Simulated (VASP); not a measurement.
# Na2ScAgF6 (Fm-3m) in VASP: single point with r2SCAN

Aim: the single point of Na2ScAgF6 with r2SCAN.

All numbers are computed with VASP 6.6.1; they aren't measurements. Logs are shortened: lines on timing, memory, paths and dates and some standing lists are left out, and cuts for length are marked.

## (1) The cell of the first run

Symmetry: Fm-3m, No. 225, cubic system. Conventional cell: a = 8.799 Å, b = 8.799 Å, c = 8.799 Å, α = 90.00°, β = 90.00°, γ = 90.00°. Na (site symmetry -43m) has 12 F at 3.12 Å and 4 Sc at 3.81 Å and 4 Ag at 3.81 Å within 4.1 Å. Sc (site symmetry m-3m) has 6 F at 2.02 Å within 2.7 Å. Within 3.1 Å of Ag (site symmetry m-3m) lie 6 F at 2.38 Å. Within 2.7 Å of F (site symmetry 4mm) lie 1 Sc at 2.02 Å and 1 Ag at 2.38 Å.

## (2) Single point, r2SCAN

Input file POSCAR:

```
Na2ScAgF6
1.0
    0.0000000000      4.3996350000      4.3996350000
    4.3996350000      0.0000000000      4.3996350000
    4.3996350000      4.3996350000      0.0000000000
Na Sc Ag F
2 1 1 6
Direct
    0.7500000000      0.7500000000      0.7500000000
    0.2500000000      0.2500000000      0.2500000000
    0.0000000000      0.0000000000      0.0000000000
    0.5000000000      0.5000000000      0.5000000000
    0.7708400000      0.2291600000      0.2291600000
    0.2291600000      0.2291600000      0.7708400000
    0.7708400000      0.7708400000      0.2291600000
    0.2291600000      0.7708400000      0.2291600000
    0.7708400000      0.2291600000      0.7708400000
    0.2291600000      0.7708400000      0.7708400000
```

Input file INCAR.step1:

```
ALGO     = Normal         # electronic algorithm
EDIFF    = 1E-5           # SCF threshold, eV
ENCUT    = 1250           # plane-wave cutoff, eV
GGA      = PE             # functional
GGA_COMPAT= F            
ISMEAR   = 0              # smearing method
LASPH    = T              # aspherical terms in the spheres
LCHARG   = F              # write CHGCAR
LREAL    = F              # projectors in reciprocal space
LWAVE    = T              # write WAVECAR
NBANDS   = 56             # bands
NELM     = 120            # most SCF steps
PREC     = Accurate       # precision mode
SIGMA    = 0.01           # smearing width, eV
```

Input file INCAR.step2:

```
ALGO     = Normal         # electronic algorithm
EDIFF    = 1E-6           # SCF threshold, eV
ENCUT    = 1250           # plane-wave cutoff, eV
GGA_COMPAT= F            
ISIF     = 2              # what is computed and relaxed
ISMEAR   = 0              # smearing method
ISTART   = 1            
LASPH    = T              # aspherical terms in the spheres
LCHARG   = T              # write CHGCAR
LELF     = T              # ELF
LMIXTAU  = T            
LREAL    = F              # projectors in reciprocal space
LVHAR    = T            
LWAVE    = F              # write WAVECAR
METAGGA  = R2SCAN         # meta-GGA
NBANDS   = 56             # bands
NELM     = 120            # most SCF steps
PREC     = Accurate       # precision mode
SIGMA    = 0.01           # smearing width, eV
```

Input file KPOINTS:

```
k-points
0
Gamma
  3 3 3
```

Potentials or basis: VASP PAW PBE potentials, release 64 (Na_sv, Sc_sv, Ag_sv_GW, F).

Command:

```sh
cat potpaw_PBE.64/Na_sv/POTCAR potpaw_PBE.64/Sc_sv/POTCAR potpaw_PBE.64/Ag_sv_GW/POTCAR potpaw_PBE.64/F/POTCAR > POTCAR
cp INCAR.step1 INCAR
mpirun -np 1 vasp_std > vasp.out
cp INCAR.step2 INCAR
mpirun -np 1 vasp_std > vasp.out
```

OUTCAR:

```text
EDIFF = 1E-6
   ENCUT = 1250
   ISIF = 2
   ISMEAR = 0
   ISTART = 1
   LASPH = T
   LREAL = F
   METAGGA = R2SCAN
   NELM = 120
   PREC = Accurate

 ion  position               nearest neighbor table
   1  0.750  0.750  0.750-
   2  0.250  0.250  0.250-
   3  0.000  0.000  0.000-   5 2.02   6 2.02   7 2.02   8 2.02   9 2.02  10 2.02
   4  0.500  0.500  0.500-
   5  0.771  0.229  0.229-   3 2.02
   6  0.229  0.229  0.771-   3 2.02
   7  0.771  0.771  0.229-   3 2.02
   8  0.229  0.771  0.229-   3 2.02
   9  0.771  0.229  0.771-   3 2.02
  10  0.229  0.771  0.771-   3 2.02

  LATTYP: Found a face centered cubic cell.
 ALAT       =     8.7992700000

  Lattice vectors:

 A1 = (   0.0000000000,   4.3996350000,   4.3996350000)
 A2 = (   4.3996350000,   0.0000000000,   4.3996350000)
 A3 = (   4.3996350000,   4.3996350000,   0.0000000000)

Analysis of symmetry for initial positions (statically):
=====================================================================
 Subroutine PRICEL returns:
 Original cell was already a primitive cell.

 Routine SETGRP: Setting up the symmetry group for a
 face centered cubic supercell.

 Subroutine GETGRP returns: Found 48 space group operations
 (whereof 48 operations were pure point group operations)
 out of a pool of 48 trial point group operations.

The static configuration has the point symmetry O_h .

Analysis of symmetry for dynamics (positions and initial velocities):
=====================================================================
 Subroutine PRICEL returns:
 Original cell was already a primitive cell.

 Routine SETGRP: Setting up the symmetry group for a
 face centered cubic supercell.

 Subroutine GETGRP returns: Found 48 space group operations
 (whereof 48 operations were pure point group operations)
 out of a pool of 48 trial point group operations.

The dynamic configuration has the point symmetry O_h .

 Subroutine INISYM returns: Found 48 space group operations
 (whereof 48 operations are pure point group operations),
 and found     1 'primitive' translations

----------------------------------------------------------------------------------------

                                     Primitive cell

  volume of cell :     170.3256

  direct lattice vectors                    reciprocal lattice vectors
     0.000000000  4.399635000  4.399635000    -0.113645791  0.113645791  0.113645791
     4.399635000  0.000000000  4.399635000     0.113645791 -0.113645791  0.113645791
     4.399635000  4.399635000  0.000000000     0.113645791  0.113645791 -0.113645791

  length of vectors
     6.222023486  6.222023486  6.222023486     0.196840284  0.196840284  0.196840284

  position of ions in fractional coordinates (direct lattice)
     0.750000000  0.750000000  0.750000000
     0.250000000  0.250000000  0.250000000
     0.000000000  0.000000000  0.000000000
     0.500000000  0.500000000  0.500000000
     0.770840000  0.229160000  0.229160000
     0.229160000  0.229160000  0.770840000
     0.770840000  0.770840000  0.229160000
     0.229160000  0.770840000  0.229160000
     0.770840000  0.229160000  0.770840000
     0.229160000  0.770840000  0.770840000

  ion indices of the primitive-cell ions
   primitive index   ion index
                 1           1
                 2           2
                 3           3
                 4           4
                 5           5
                 6           6
                 7           7
                 8           8
                 9           9
                10          10

----------------------------------------------------------------------------------------

 KPOINTS: k-points

Automatic generation of k-mesh.
 Grid dimensions read from file:
 generate k-points for:    3    3    3

 Generating k-lattice:

  Cartesian coordinates                     Fractional coordinates (reciprocal lattice)
    -0.037881930  0.037881930  0.037881930     0.333333333  0.000000000  0.000000000
     0.037881930 -0.037881930  0.037881930     0.000000000  0.333333333  0.000000000
     0.037881930  0.037881930 -0.037881930     0.000000000  0.000000000  0.333333333

  Length of vectors
     0.065613428  0.065613428  0.065613428

  Shift w.r.t. Gamma in fractional coordinates (k-lattice)
     0.000000000  0.000000000  0.000000000

 Subroutine IBZKPT returns following result:
 ===========================================

 Found      4 irreducible k-points:

 Following reciprocal coordinates:
            Coordinates               Weight
  0.000000  0.000000  0.000000      1.000000
  0.333333  0.000000  0.000000      8.000000
  0.333333  0.333333  0.000000      6.000000
 -0.333333  0.333333  0.000000     12.000000
   k-points           NKPTS =      4   k-points in BZ     NKDIM =      4   number of bands    NBANDS=     56
   number of dos      NEDOS =    301   number of ions     NIONS =     10
   total plane-waves  NPLWV = 373248
   dimension x,y,z NGX =    72 NGY =   72 NGZ =   72
   dimension x,y,z NGXF=   144 NGYF=  144 NGZF=  144
   ions per type =               2   1   1   6
   NGX,Y,Z   is equivalent  to a cutoff of  19.24, 19.24, 19.24 a.u.
   NGXF,Y,Z  is equivalent  to a cutoff of  38.48, 38.48, 38.48 a.u.
 SYSTEM =  unknown system
   PREC   = accura    normal or accurate (medium, high low for compatibility)
   ISTART =      1    job   : 0-new  1-cont  2-samecut
   ICHARG =      0    charge: 1-file 2-atom 10-const
   ISPIN  =      1    spin polarized calculation?
   LNONCOLLINEAR =      F non collinear calculations
   LSORBIT =      F    spin-orbit coupling
   LASPH  =      T    aspherical Exc in radial PAW
   ENCUT  = 1250.0 eV  91.87 Ry    9.59 a.u.  17.94 17.94 17.94*2*pi/ulx,y,z
   NELM   =    120;   NELMIN=  2; NELMDL=  0     # of ELM steps
   EDIFF  = 0.1E-05   stopping-criterion for ELM
   LREAL  =      F    real-space projection
   EDIFFG = 0.1E-04   stopping-criterion for IOM
   NSW    =      0    number of steps for IOM
   IBRION =     -1    ionic relax: 0-MD 1-quasi-New 2-CG
   NFREE  =      0    steps in history (QN), initial steepest desc. (CG)
   ISIF   =      2    stress and relaxation
   ISYM   =      2    0-nonsym 1-usesym 2-fastsym
   POTIM  = 0.5000    time-step for ionic-motion
   TEBEG  =    0.0;   TEEND  =   0.0 temperature during run
   PSTRESS=    0.0 pullay stress
   NELECT =      90.0000    total number of electrons
   NUPDOWN=      -1.0000    fix difference up-down
   EMIN   =  10.00;   EMAX   =-10.00  energy-range for DOS
   EFERMI =   0.00;   METHOD = LEGACY
   ISMEAR =     0;   SIGMA  =   0.01  broadening in eV -4-tet -1-fermi 0-gaus
   EFERMI_NEDOS =   21; number of points for ismear=-14 and -15
   IALGO  =     38    algorithm
   IMIX   =      4    mixing-type and parameters
     AMIX     =   0.40;   BMIX     =  1.00
     AMIX_MAG =   1.60;   BMIX_MAG =  1.00
  volume/ion in A,a.u.               =      17.03       114.94
  Fermi-wavevector in a.u.,A,eV,Ry     =   1.323515  2.501082 23.833233  1.751693
  Thomas-Fermi vector in A             =   2.453118
   LORBIT       =      0    0 simple, 1 ext, 2 COOP (PROOUT), +10 PAW based schemes
   METAGGA = R2SCAN    functional components
   LHFCALC =     F    Hartree Fock is set to
   AEXX    =    0.0000 exact exchange contribution
   IVDW    =     0    specifies the selected vdW correction
   LEPSILON=     F    determine dielectric tensor
   LRPA    =     F    only Hartree local field effects (RPA)
 non-spin polarized calculation
 Gauss-broadening in eV      SIGMA  =   0.01
  energy-cutoff  :     1250.00
  volume of cell :      170.33
 maximum number of plane-waves:     17108
   NGX = 35   NGY = 35   NGZ = 35

 number of electron      90.0000012 magnetization

 Free energy of the ion-electron system (eV)
  ---------------------------------------------------
  ext. energy  EPLUGINS =         0.00000000
  ---------------------------------------------------
  free energy    TOTEN  =       -85.82685779 eV

  energy without entropy =      -85.82685779  energy(sigma->0) =      -85.82685779

 E-fermi :   0.1211     XC(G=0):  -8.6438

 val. band max:       -0.0530193082   @ k =   0.3333   0.0000   0.0000
 cond. band min:       2.5666127871   @ k =   0.0000   0.0000   0.0000
 fundamental gap:      2.6196320953
 Fermi energy:         0.1210671038

 k-point     1 :       0.0000    0.0000    0.0000
  band No.  band energies     occupation
      1     -90.8644      2.00000
      2     -54.2453      2.00000
      3     -54.2452      2.00000
      4     -53.5804      2.00000
      5     -53.5804      2.00000
      6     -53.5804      2.00000
[... 48 lines left out ...]
     55       8.9119      0.00000
     56       8.9413      0.00000

 k-point     2 :       0.3333    0.0000    0.0000
  band No.  band energies     occupation
      1     -90.8644      2.00000
      2     -54.2452      2.00000
      3     -54.2452      2.00000
      4     -53.5804      2.00000
      5     -53.5804      2.00000
      6     -53.5804      2.00000
[... 48 lines left out ...]
     55       8.4365      0.00000
     56       8.8182      0.00000

 k-point     3 :       0.3333    0.3333    0.0000
  band No.  band energies     occupation
      1     -90.8644      2.00000
      2     -54.2452      2.00000
      3     -54.2452      2.00000
      4     -53.5804      2.00000
      5     -53.5804      2.00000
      6     -53.5804      2.00000
[... 48 lines left out ...]
     55       7.7078      0.00000
     56       8.3618      0.00000

 k-point     4 :      -0.3333    0.3333    0.0000
  band No.  band energies     occupation
      1     -90.8644      2.00000
      2     -54.2452      2.00000
      3     -54.2452      2.00000
      4     -53.5805      2.00000
      5     -53.5804      2.00000
      6     -53.5804      2.00000
[... 48 lines left out ...]
     55       7.8570      0.00000
     56       9.3491      0.00000

------------------------ aborting loop because EDIFF is reached ----------------------------------------

  FORCE on cell =-STRESS in cart. coord.  units (eV):
  Direction    XX          YY          ZZ          XY          YZ          ZX
  --------------------------------------------------------------------------------------
  -------------------------------------------------------------------------------------
  Total       -2.0994444     -2.0994444     -2.0994444      0.0000000      0.0000000     -0.0000000
  in kB      -19.7485409    -19.7485409    -19.7485409      0.0000000      0.0000000     -0.0000000
  external PRESSURE =     -19.7485409 kB  Pullay stress =       0.0000000 kB

 VOLUME and BASIS-vectors are now :
 -----------------------------------------------------------------------------
  energy-cutoff  :     1250.00
  volume of cell :      170.33
      direct lattice vectors                 reciprocal lattice vectors
     0.000000000  4.399635000  4.399635000    -0.113645791  0.113645791  0.113645791
     4.399635000  0.000000000  4.399635000     0.113645791 -0.113645791  0.113645791
     4.399635000  4.399635000  0.000000000     0.113645791  0.113645791 -0.113645791

 POSITION                                       TOTAL-FORCE (eV/Angst)
 -----------------------------------------------------------------------------------
      6.59945      6.59945      6.59945         0.000000      0.000000      0.000000
      2.19982      2.19982      2.19982        -0.000000     -0.000000      0.000000
      0.00000      0.00000      0.00000         0.000000      0.000000      0.000000
      4.39963      4.39963      4.39963        -0.000000      0.000000      0.000000
      2.01644      4.39963      4.39963        -0.009079      0.000000      0.000000
      4.39963      4.39963      2.01644         0.000000      0.000000     -0.009079
      4.39963      4.39963      6.78283         0.000000      0.000000      0.009079
      4.39963      2.01644      4.39963         0.000000     -0.009079      0.000000
      4.39963      6.78283      4.39963         0.000000      0.009079      0.000000
      6.78283      4.39963      4.39963         0.009079      0.000000      0.000000
 -----------------------------------------------------------------------------------
    total drift:                                0.000000      0.000000      0.000000

  FREE ENERGIE OF THE ION-ELECTRON SYSTEM (eV)
  ---------------------------------------------------
  free  energy   TOTEN  =       -85.8268577940 eV

  energy  without entropy=      -85.8268577940  energy(sigma->0) =      -85.82685779
```

It took 11 min on 1 thread of AMD EPYC 9R45 (Zen 5), shared host; peak memory 0.93 GiB.

Results:

```yaml
Free_energy: -85.8269 eV
Pressure: -2.0 GPa
Largest_force: 0.009 eV/Å
Band_gap_on_the_k_mesh: 2.62 eV (least direct gap 2.80 eV)
```

Forces in eV/Å, atoms in the order of the input:
```
Na   0.000  0.000  0.000
Na   0.000  0.000  0.000
Sc   0.000  0.000  0.000
Ag   0.000  0.000  0.000
F   -0.009  0.000  0.000
F    0.000  0.000 -0.009
F    0.000  0.000  0.009
F    0.000 -0.009  0.000
F    0.000  0.009  0.000
F    0.009  0.000  0.000
```

Caveat: the PAW data sets were made with another functional, which shifts forces and pressure a little; an odd mesh through Γ misses points on the zone boundary, where band edges can lie.
